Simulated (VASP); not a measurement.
# Mg2TeS (R3m) in VASP: a series of runs

The runs below take Mg2TeS through single point, with r2SCAN.

All numbers are computed with VASP 6.6.1; they aren't measurements. Logs are shortened: lines on timing, memory, paths and dates and some standing lists are left out, and cuts for length are marked.

## 1. The cell of the first run

It takes space group R3m (No. 160, trigonal). The conventional cell has a = 4.282 Å, b = 4.282 Å, c = 21.084 Å, α = 90.00°, β = 90.00°, γ = 120.00°. Mg (site symmetry 3m) has 3 S at 2.56 Å and 1 Te at 2.79 Å within 3.4 Å. Within 3.2 Å of Mg (site symmetry 3m) lie 1 S at 2.44 Å and 3 Te at 2.72 Å. Te (site symmetry 3m) has 4 Mg at 2.72 to 2.79 Å within 3.6 Å. S (site symmetry 3m) has 4 Mg at 2.44 to 2.56 Å within 3.2 Å.

## 2. Single point, r2SCAN

The input, POSCAR:

```
Mg2TeS
1.0
    2.1410815945      1.2361539957      7.0278923694
   -2.1410815945      1.2361539957      7.0278923694
    0.0000000000     -2.4723079913      7.0278923694
Mg Te S
2 1 1
Direct
    0.9909245985      0.9909245985      0.9909245985
    0.5100706642      0.5100706642      0.5100706642
    0.1230462027      0.1230462027      0.1230462027
    0.6259557227      0.6259557227      0.6259557227
```

The input, INCAR.step1:

```
PREC = Accurate ; ENCUT = 660
ISMEAR = -1 ; SIGMA = 0.1
LREAL = False ; LASPH = True
NELM = 120 ; NBANDS = 16
GGA = PE ; ALGO = Normal
EDIFF = 1E-5 ; LWAVE = True
LCHARG = False ; GGA_COMPAT = False
```

The input, INCAR.step2:

```
PREC = Accurate ; ENCUT = 660
EDIFF = 1E-6 ; ISMEAR = -1
SIGMA = 0.1 ; LREAL = False
LASPH = True ; NELM = 120
ALGO = Normal ; ISIF = 2
LWAVE = False ; LCHARG = True
METAGGA = R2SCAN ; LMIXTAU = True
LELF = True ; LVHAR = True
NBANDS = 16 ; ISTART = 1
GGA_COMPAT = False
```

The input, KPOINTS:

```
regular mesh
0
Gamma
  4 4 4
```

Potentials or basis: VASP PAW PBE potentials, release 64 (Mg, Te, S).

Command:

```
cat potpaw_PBE.64/Mg/POTCAR potpaw_PBE.64/Te/POTCAR potpaw_PBE.64/S/POTCAR > POTCAR
cp INCAR.step1 INCAR
mpirun -np 1 vasp_std > vasp.out
cp INCAR.step2 INCAR
mpirun -np 1 vasp_std > vasp.out
```

OUTCAR:

```text
PREC = Accurate
   ENCUT = 660
   EDIFF = 1E-6
   ISMEAR = -1
   LREAL = False
   LASPH = True
   NELM = 120
   ISIF = 2
   METAGGA = R2SCAN
   ISTART = 1

 ion  position               nearest neighbor table
   1  0.991  0.991  0.991-   4 2.56   4 2.56   4 2.56   3 2.79
   2  0.510  0.510  0.510-   4 2.44   3 2.72   3 2.72   3 2.72
   3  0.123  0.123  0.123-   2 2.72   2 2.72   2 2.72   1 2.79
   4  0.626  0.626  0.626-   2 2.44   1 2.56   1 2.56   1 2.56

  LATTYP: Found a trigonal (rhomboedric) cell.
 ALAT       =     7.4500723655
 COS(alpha) =     0.8348131584

  Lattice vectors:

 A1 = (   2.1410815945,   1.2361539957,   7.0278923694)
 A2 = (  -2.1410815945,   1.2361539957,   7.0278923694)
 A3 = (   0.0000000000,  -2.4723079913,   7.0278923694)

Analysis of symmetry for initial positions (statically):
=====================================================================
 Subroutine PRICEL returns:
 Original cell was already a primitive cell.

 Routine SETGRP: Setting up the symmetry group for a
 trigonal (rhombohedral) supercell.

 Subroutine GETGRP returns: Found  6 space group operations
 (whereof  6 operations were pure point group operations)
 out of a pool of 12 trial point group operations.

The static configuration has the point symmetry C_3v.

Analysis of symmetry for dynamics (positions and initial velocities):
=====================================================================
 Subroutine PRICEL returns:
 Original cell was already a primitive cell.

 Routine SETGRP: Setting up the symmetry group for a
 trigonal (rhombohedral) supercell.

 Subroutine GETGRP returns: Found  6 space group operations
 (whereof  6 operations were pure point group operations)
 out of a pool of 12 trial point group operations.

The dynamic configuration has the point symmetry C_3v.

 Subroutine INISYM returns: Found  6 space group operations
 (whereof  6 operations are pure point group operations),
 and found     1 'primitive' translations

----------------------------------------------------------------------------------------

                                     Primitive cell

  volume of cell :     111.6046

  direct lattice vectors                    reciprocal lattice vectors
     2.141081595  1.236153996  7.027892369     0.233526831  0.134826783  0.047430057
    -2.141081595  1.236153996  7.027892369    -0.233526831  0.134826783  0.047430057
     0.000000000 -2.472307991  7.027892369     0.000000000 -0.269653566  0.047430057

  length of vectors
     7.450072366  7.450072366  7.450072346     0.273793084  0.273793084  0.273793090

  position of ions in fractional coordinates (direct lattice)
     0.990924599  0.990924599  0.990924599
     0.510070664  0.510070664  0.510070664
     0.123046203  0.123046203  0.123046203
     0.625955723  0.625955723  0.625955723

  ion indices of the primitive-cell ions
   primitive index   ion index
                 1           1
                 2           2
                 3           3
                 4           4

----------------------------------------------------------------------------------------

 KPOINTS: regular mesh

Automatic generation of k-mesh.
 Grid dimensions read from file:
 generate k-points for:    4    4    4

 Generating k-lattice:

  Cartesian coordinates                     Fractional coordinates (reciprocal lattice)
     0.058381708  0.033706696  0.011857514     0.250000000 -0.000000000  0.000000000
    -0.058381708  0.033706696  0.011857514    -0.000000000  0.250000000  0.000000000
     0.000000000 -0.067413392  0.011857514     0.000000000  0.000000000  0.250000000

  Length of vectors
     0.068448271  0.068448271  0.068448272

  Shift w.r.t. Gamma in fractional coordinates (k-lattice)
     0.000000000  0.000000000  0.000000000

 Subroutine IBZKPT returns following result:
 ===========================================

 Found     13 irreducible k-points:

 Following reciprocal coordinates:
            Coordinates               Weight
  0.000000  0.000000  0.000000      1.000000
  0.250000  0.000000  0.000000      6.000000
  0.500000  0.000000  0.000000      3.000000
  0.250000  0.250000  0.000000      6.000000
  0.500000  0.250000  0.000000     12.000000
 -0.250000  0.250000  0.000000      6.000000
  0.500000  0.500000  0.000000      3.000000
  0.250000  0.250000  0.250000      2.000000
  0.500000  0.250000  0.250000      6.000000
 -0.250000  0.250000  0.250000      6.000000
  0.500000  0.500000  0.250000      6.000000
 -0.250000  0.500000  0.250000      6.000000
  0.500000  0.500000  0.500000      1.000000
   k-points           NKPTS =     13   k-points in BZ     NKDIM =     13   number of bands    NBANDS=     16
   number of dos      NEDOS =    301   number of ions     NIONS =      4
   total plane-waves  NPLWV = 262144
   dimension x,y,z NGX =    64 NGY =   64 NGZ =   64
   dimension x,y,z NGXF=   128 NGYF=  128 NGZF=  128
   ions per type =               2   1   1
   NGX,Y,Z   is equivalent  to a cutoff of  14.28, 14.28, 14.28 a.u.
   NGXF,Y,Z  is equivalent  to a cutoff of  28.56, 28.56, 28.56 a.u.
 SYSTEM =  unknown system
   PREC   = accura    normal or accurate (medium, high low for compatibility)
   ISTART =      1    job   : 0-new  1-cont  2-samecut
   ICHARG =      0    charge: 1-file 2-atom 10-const
   ISPIN  =      1    spin polarized calculation?
   LNONCOLLINEAR =      F non collinear calculations
   LSORBIT =      F    spin-orbit coupling
   LASPH  =      T    aspherical Exc in radial PAW
   ENCUT  =  660.0 eV  48.51 Ry    6.96 a.u.  15.61 15.61 15.61*2*pi/ulx,y,z
   NELM   =    120;   NELMIN=  2; NELMDL=  0     # of ELM steps
   EDIFF  = 0.1E-05   stopping-criterion for ELM
   LREAL  =      F    real-space projection
   EDIFFG = 0.1E-04   stopping-criterion for IOM
   NSW    =      0    number of steps for IOM
   IBRION =     -1    ionic relax: 0-MD 1-quasi-New 2-CG
   NFREE  =      0    steps in history (QN), initial steepest desc. (CG)
   ISIF   =      2    stress and relaxation
   ISYM   =      2    0-nonsym 1-usesym 2-fastsym
   POTIM  = 0.5000    time-step for ionic-motion
   TEBEG  =    0.0;   TEEND  =   0.0 temperature during run
   PSTRESS=    0.0 pullay stress
   NELECT =      16.0000    total number of electrons
   NUPDOWN=      -1.0000    fix difference up-down
   EMIN   =  10.00;   EMAX   =-10.00  energy-range for DOS
   EFERMI =   0.00;   METHOD = LEGACY
   ISMEAR =    -1;   SIGMA  =   0.10  broadening in eV -4-tet -1-fermi 0-gaus
   EFERMI_NEDOS =   21; number of points for ismear=-14 and -15
   IALGO  =     38    algorithm
   IMIX   =      4    mixing-type and parameters
     AMIX     =   0.40;   BMIX     =  1.00
     AMIX_MAG =   1.60;   BMIX_MAG =  1.00
  volume/ion in A,a.u.               =      27.90       188.29
  Fermi-wavevector in a.u.,A,eV,Ry     =   0.856816  1.619147  9.988489  0.734133
  Thomas-Fermi vector in A             =   1.973775
   LORBIT       =      0    0 simple, 1 ext, 2 COOP (PROOUT), +10 PAW based schemes
   METAGGA = R2SCAN    functional components
   LHFCALC =     F    Hartree Fock is set to
   AEXX    =    0.0000 exact exchange contribution
   IVDW    =     0    specifies the selected vdW correction
   LEPSILON=     F    determine dielectric tensor
   LRPA    =     F    only Hartree local field effects (RPA)
 non-spin polarized calculation
  energy-cutoff  :      660.00
  volume of cell :      111.60
 maximum number of plane-waves:      4309
 NGX is ok and might be reduce to    64
   NGX = 31   NGY = 31   NGZ = 31

 number of electron      16.0000000 magnetization

 Free energy of the ion-electron system (eV)
  ---------------------------------------------------
  ext. energy  EPLUGINS =         0.00000000
  ---------------------------------------------------
  free energy    TOTEN  =       -46.82059178 eV

  energy without entropy =      -46.82058629  energy(sigma->0) =      -46.82058903

 E-fermi :   3.3711     XC(G=0):  -8.4809

 val. band max:        2.2279930299   @ k =   0.0000   0.0000   0.0000
 cond. band min:       4.3220823595   @ k =   0.0000   0.0000   0.0000
 fundamental gap:      2.0940893296
 Fermi energy:         3.3711133011

 k-point     1 :       0.0000    0.0000    0.0000
  band No.  band energies     occupation
      1     -10.5427      2.00000
      2      -8.4305      2.00000
      3      -1.9364      2.00000
      4       0.2202      2.00000
      5       0.2202      2.00000
      6       1.2311      2.00000
[... 8 lines left out ...]
     15       8.5799      0.00000
     16       9.8730      0.00000

 k-point     2 :       0.2500    0.0000    0.0000
  band No.  band energies     occupation
      1     -10.3813      2.00000
      2      -8.1620      2.00000
      3      -1.4890      2.00000
      4      -0.8740      2.00000
      5       0.0013      2.00000
      6       0.2821      2.00000
[... 8 lines left out ...]
     15       9.7888      0.00000
     16       9.9359      0.00000

 k-point     3 :       0.5000    0.0000    0.0000
  band No.  band energies     occupation
      1     -10.2071      2.00000
      2      -7.8415      2.00000
      3      -1.7252      2.00000
      4      -1.1560      2.00000
      5      -0.4662      2.00000
      6      -0.1923      2.00000
[... 8 lines left out ...]
     15       9.8421      0.00000
     16      10.1397      0.00000

 k-point     4 :       0.2500    0.2500    0.0000
  band No.  band energies     occupation
      1     -10.3789      2.00000
      2      -8.1674      2.00000
      3      -1.5085      2.00000
      4      -0.8975      2.00000
      5      -0.0241      2.00000
      6       0.2733      2.00000
[... 8 lines left out ...]
     15       9.9661      0.00000
     16      10.0172      0.00000
[... 115 lines left out ...]
 k-point    11 :       0.5000    0.5000    0.2500
  band No.  band energies     occupation
      1     -10.3668      2.00000
      2      -8.2015      2.00000
      3      -1.2813      2.00000
      4      -0.9424      2.00000
      5      -0.0237      2.00000
      6       0.4060      2.00000
[... 8 lines left out ...]
     15      10.1017      0.00000
     16      10.1337      0.00000

 k-point    12 :      -0.2500    0.5000    0.2500
  band No.  band energies     occupation
      1     -10.2070      2.00000
      2      -7.8423      2.00000
      3      -1.7025      2.00000
      4      -1.2641      2.00000
      5      -0.6146      2.00000
      6       0.2600      2.00000
[... 8 lines left out ...]
     15      10.1318      0.00000
     16      10.1435      0.00000

 k-point    13 :       0.5000    0.5000    0.5000
  band No.  band energies     occupation
      1     -10.5132      2.00000
      2      -8.5137      2.00000
      3      -0.8210      2.00000
      4      -0.4860      2.00000
      5       0.2297      2.00000
      6       0.2297      2.00000
[... 8 lines left out ...]
     15       8.9581      0.00000
     16       9.7975      0.00000

------------------------ aborting loop because EDIFF is reached ----------------------------------------

  FORCE on cell =-STRESS in cart. coord.  units (eV):
  Direction    XX          YY          ZZ          XY          YZ          ZX
  --------------------------------------------------------------------------------------
  -------------------------------------------------------------------------------------
  Total       -0.0969974     -0.0969974     -0.0648036      0.0000000     -0.0000000      0.0000000
  in kB       -1.3924790     -1.3924789     -0.9303096      0.0000000     -0.0000000      0.0000000
  external PRESSURE =      -1.2384225 kB  Pullay stress =       0.0000000 kB

 VOLUME and BASIS-vectors are now :
 -----------------------------------------------------------------------------
  energy-cutoff  :      660.00
  volume of cell :      111.60
      direct lattice vectors                 reciprocal lattice vectors
     2.141081595  1.236153996  7.027892369     0.233526831  0.134826783  0.047430057
    -2.141081595  1.236153996  7.027892369    -0.233526831  0.134826783  0.047430057
     0.000000000 -2.472307991  7.027892369     0.000000000 -0.269653566  0.047430057

 POSITION                                       TOTAL-FORCE (eV/Angst)
 -----------------------------------------------------------------------------------
      0.00000      0.00000     20.89233         0.000000     -0.000000     -0.024418
      0.00000      0.00000     10.75417         0.000000      0.000000      0.007282
      0.00000      0.00000      2.59427         0.000000     -0.000000     -0.015301
      0.00000      0.00000     13.19745         0.000000      0.000000      0.032437
 -----------------------------------------------------------------------------------
    total drift:                                0.000000     -0.000001      0.001747

  FREE ENERGIE OF THE ION-ELECTRON SYSTEM (eV)
  ---------------------------------------------------
  free  energy   TOTEN  =       -46.8205917781 eV

  energy  without entropy=      -46.8205862903  energy(sigma->0) =      -46.82058903
```

It took 9.6 min on 1 thread of Intel Xeon 8481C, shared host; peak memory 0.65 GiB.

Results:

| Quantity | Value |
| --- | --- |
| Free energy | -46.8206 eV |
| Pressure | -0.1 GPa |
| Largest force | 0.032 eV/Å |
| Band gap on the k mesh | 2.09 eV |

Forces in eV/Å, atoms in the order of the input:
```
Mg   0.000  0.000 -0.024
Mg   0.000  0.000  0.007
Te   0.000  0.000 -0.015
S    0.000  0.000  0.032
```

Levels at points of the mesh, in eV from the valence-band top:
| k point | band 5 | band 6 | band 7 | band 8 | band 9 | band 10 | band 11 | band 12 |
| --- | --- | --- | --- | --- | --- | --- | --- | --- |
| (0.00, 0.00, 0.00) | -2.01 | -1.00 | 0.00 | 0.00 | 2.09 | 4.45 | 6.09 | 6.09 |
| (0.50, 0.00, 0.00) | -2.69 | -2.42 | -1.98 | -0.87 | 3.67 | 4.21 | 5.20 | 6.13 |
| (0.50, 0.50, 0.00) | -2.48 | -2.15 | -1.19 | -0.74 | 2.68 | 3.77 | 4.18 | 6.10 |
| (0.50, 0.50, 0.50) | -2.00 | -2.00 | -0.04 | -0.04 | 3.27 | 4.71 | 5.55 | 6.43 |

Caveat: the k points lie up to 0.43 Å⁻¹ apart; the PAW data sets were made with another functional, which shifts forces and pressure a little; spin-orbit coupling is left out, which moves the levels of the heavy elements.

## 3. Single point, r2SCAN

The input, POSCAR:

```
Mg2TeS
1.0
    2.1410899876      1.2361588414      7.0280644168
   -2.1410899876      1.2361588414      7.0280644168
    0.0000000000     -2.4723176828      7.0280644168
Mg Te S
2 1 1
Direct
    0.9909179924      0.9909179924      0.9909179924
    0.5100696915      0.5100696915      0.5100696915
    0.1230412605      0.1230412605      0.1230412605
    0.6259682478      0.6259682478      0.6259682478
```

The input, INCAR.step1:

```
  PREC = Accurate
  ENCUT = 660
  ISMEAR = -1
  SIGMA = 0.1
  LREAL = F
  LASPH = T
  NELM = 120
  NBANDS = 16
  GGA = PE
  ALGO = Normal
  EDIFF = 1E-5
  LWAVE = T
  LCHARG = F
  GGA_COMPAT = F
```

The input, INCAR.step2:

```
  PREC = Accurate
  ENCUT = 660
  EDIFF = 1E-6
  ISMEAR = -1
  SIGMA = 0.1
  LREAL = F
  LASPH = T
  NELM = 120
  ALGO = Normal
  ISIF = 2
  LWAVE = F
  LCHARG = T
  METAGGA = R2SCAN
  LMIXTAU = T
  LELF = T
  LVHAR = T
  NBANDS = 16
  ISTART = 1
  GGA_COMPAT = F
```

The input, KPOINTS:

```
Automatic mesh
0
Gamma
  4 4 4
```

Potentials or basis: VASP PAW PBE potentials, release 64 (Mg, Te, S).

Command:

```
cat potpaw_PBE.64/Mg/POTCAR potpaw_PBE.64/Te/POTCAR potpaw_PBE.64/S/POTCAR > POTCAR
cp INCAR.step1 INCAR
mpirun -np 1 vasp_std > vasp.out
cp INCAR.step2 INCAR
mpirun -np 1 vasp_std > vasp.out
```

Run time: 5.5 min. Hardware: 1 thread of Intel Xeon (Emerald Rapids), shared host; peak memory 0.65 GiB.

The run converged. Its results:

```yaml
Free_energy: -46.8206 eV
Pressure: -0.1 GPa
Largest_force: 0.030 eV/Å
Band_gap_on_the_k_mesh: 2.09 eV
```

Forces in eV/Å, atoms in the order of the input:
```
Mg   0.000  0.000 -0.023
Mg   0.000  0.000  0.008
Te   0.000  0.000 -0.015
S    0.000  0.000  0.030
```

Levels at points of the mesh, in eV from the valence-band top:
```tsv
k point	band 4	band 5	band 6	band 7	band 8	band 9	band 10	band 11	band 12	band 13
(0.00, 0.00, 0.00)	-2.01	-2.01	-1.00	0.00	0.00	2.09	4.45	6.09	6.09	6.32
(0.50, 0.00, 0.00)	-3.38	-2.69	-2.42	-1.98	-0.87	3.67	4.21	5.20	6.13	6.53
(0.50, 0.50, 0.00)	-3.78	-2.48	-2.15	-1.19	-0.74	2.68	3.77	4.18	6.10	6.15
(0.50, 0.50, 0.50)	-2.71	-2.00	-2.00	-0.04	-0.04	3.27	4.71	5.55	6.43	6.43
```

Caveat: the k points lie up to 0.43 Å⁻¹ apart; the PAW data sets were made with another functional, which shifts forces and pressure a little; spin-orbit coupling is left out, which moves the levels of the heavy elements.

## 4. Single point, r2SCAN

The input, POSCAR:

```
Mg2TeS
1.0
    2.1410844097      1.2361556210      7.0279503210
   -2.1410844097      1.2361556210      7.0279503210
    0.0000000000     -2.4723112420      7.0279503210
Mg Te S
2 1 1
Direct
    0.9909223852      0.9909223852      0.9909223852
    0.5100703266      0.5100703266      0.5100703266
    0.1230445464      0.1230445464      0.1230445464
    0.6259599313      0.6259599313      0.6259599313
```

The input, INCAR.step1:

```
PREC     = Accurate       # precision mode
ENCUT    = 660            # plane-wave cutoff, eV
ISMEAR   = -1             # smearing method
SIGMA    = 0.1            # smearing width, eV
LREAL    = False          # projectors in reciprocal space
LASPH    = True           # aspherical terms in the spheres
NELM     = 120            # most SCF steps
NBANDS   = 16             # bands
GGA      = PE             # functional
ALGO     = Normal         # electronic algorithm
EDIFF    = 1E-5           # SCF threshold, eV
LWAVE    = True           # write WAVECAR
LCHARG   = False          # write CHGCAR
GGA_COMPAT= False
```

The input, INCAR.step2:

```
PREC     = Accurate       # precision mode
ENCUT    = 660            # plane-wave cutoff, eV
EDIFF    = 1E-6           # SCF threshold, eV
ISMEAR   = -1             # smearing method
SIGMA    = 0.1            # smearing width, eV
LREAL    = False          # projectors in reciprocal space
LASPH    = True           # aspherical terms in the spheres
NELM     = 120            # most SCF steps
ALGO     = Normal         # electronic algorithm
ISIF     = 2              # what is computed and relaxed
LWAVE    = False          # write WAVECAR
LCHARG   = True           # write CHGCAR
METAGGA  = R2SCAN         # meta-GGA
LMIXTAU  = True         
LELF     = True           # ELF
LVHAR    = True         
NBANDS   = 16             # bands
ISTART   = 1            
GGA_COMPAT= False
```

The input, KPOINTS:

```
regular mesh
0
Gamma
  4 4 4
```

Command:

```
cat potpaw_PBE.64/Mg/POTCAR potpaw_PBE.64/Te/POTCAR potpaw_PBE.64/S/POTCAR > POTCAR
cp INCAR.step1 INCAR
mpirun -np 1 vasp_std > vasp.out
cp INCAR.step2 INCAR
mpirun -np 1 vasp_std > vasp.out
```

Wall time 6.1 min (1 thread of Intel Xeon (Emerald Rapids), shared host); peak memory 0.65 GiB.

The run converged. Its results:

- Free energy: -46.8206 eV
- Pressure: -0.1 GPa
- Largest force: 0.032 eV/Å
- Band gap on the k mesh: 2.09 eV

Forces in eV/Å, atoms in the order of the input:
```
Mg   0.000  0.000 -0.024
Mg   0.000  0.000  0.008
Te   0.000  0.000 -0.015
S    0.000  0.000  0.032
```

Levels at points of the mesh, in eV from the valence-band top:
| k point | band 4 | band 5 | band 6 | band 7 | band 8 | band 9 | band 10 | band 11 | band 12 | band 13 |
| --- | --- | --- | --- | --- | --- | --- | --- | --- | --- | --- |
| (0.00, 0.00, 0.00) | -2.01 | -2.01 | -1.00 | 0.00 | 0.00 | 2.09 | 4.45 | 6.09 | 6.09 | 6.32 |
| (0.50, 0.00, 0.00) | -3.38 | -2.69 | -2.42 | -1.98 | -0.87 | 3.67 | 4.21 | 5.20 | 6.13 | 6.53 |
| (0.50, 0.50, 0.00) | -3.78 | -2.48 | -2.15 | -1.19 | -0.74 | 2.68 | 3.77 | 4.18 | 6.10 | 6.15 |
| (0.50, 0.50, 0.50) | -2.71 | -2.00 | -2.00 | -0.04 | -0.04 | 3.27 | 4.71 | 5.55 | 6.43 | 6.43 |

Caveat: the k points lie up to 0.43 Å⁻¹ apart; the PAW data sets were made with another functional, which shifts forces and pressure a little; spin-orbit coupling is left out, which moves the levels of the heavy elements.
